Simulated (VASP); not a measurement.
Write the native input for VASP 6.6.1 that does the following.

```yaml
Task: relaxation of the atoms
Functional: PBE
Dispersion: D4
Potentials_or_basis: VASP PAW PBE potentials, release 64 (C, Zr_sv, N)
Cutoff: 520 eV
k_mesh: 9 × 9 × 1
Occupations: gaussian, width 0.05 eV
Spin: no spin polarisation
Dipole_correction: yes
Atoms_held_fixed_from_0: "[0, 3, 7, 4]"
Further_INCAR_settings: ALGO = Fast; EDIFF = 1e-07; IBRION = 2; EDIFFG = -0.02; NSW = 60
```

The structure of Zr4C3N2 lies in POSCAR:

```
Zr4C3N2
1.0
    3.2899655959      0.0000000000      0.0000000000
   -1.6449827980      2.8491937837      0.0000000000
    0.0000000000      0.0000000000     25.7452365812
C Zr N
3 4 2
Selective dynamics
Direct
    0.6666666667      0.3333333333      0.2913160256  F F F
    0.3333333333      0.6666666667      0.5000000000  T T T
    0.0000000000      0.0000000000      0.7086839744  T T T
    0.3333333333      0.6666666667      0.3429030756  F F F
    0.6666666667      0.3333333333      0.4484129501  F F F
    0.0000000000      0.0000000000      0.5515870499  T T T
    0.3333333333      0.6666666667      0.6570969244  T T T
    0.0000000000      0.0000000000      0.3956580128  F F F
    0.6666666667      0.3333333333      0.6043419872  T T T
```

The cell isn't the ideal one: the (0 0 1) slab of Zr2CN, cut from the database cell, not relaxed.

These files were run (other wordings do the same):

INCAR

```
SYSTEM = Zr4C3N2
PREC = Accurate
ENCUT = 520
EDIFF = 1E-7
ISMEAR = 0
SIGMA = 0.05
LREAL = .False.
LASPH = .True.
NELM = 60
ALGO = Fast
ISIF = 2
LWAVE = .False.
LCHARG = .False.
LDIPOL = .True.
IDIPOL = 3
DIPOL = 0.5 0.5 0.500
GGA = PE
IVDW = 13
IBRION = 2
NSW = 60
EDIFFG = -0.02
```

KPOINTS

```
Automatic mesh
0
Gamma
  9 9 1
  0 0 0
```

Potentials or basis: VASP PAW PBE potentials, release 64 (C, Zr_sv, N).

The run is started by

```console
$ cat potpaw_PBE.64/C/POTCAR potpaw_PBE.64/Zr_sv/POTCAR potpaw_PBE.64/N/POTCAR > POTCAR
$ mpirun -np 1 vasp_std > vasp.out
```

Results of the run:

| Property | Result |
| --- | --- |
| Energy gained by relaxing | 54.7 meV/atom |
| Ionic steps | 18 |
| Band gap on the k mesh | none (metal or under the smearing width) |
| Dispersion energy per atom | -0.218 eV |

Wall time 54 min on 1 thread of Intel(R) Xeon(R) Platinum 8488C (Sapphire Rapids) (shared host), peak memory 0.43 GiB.
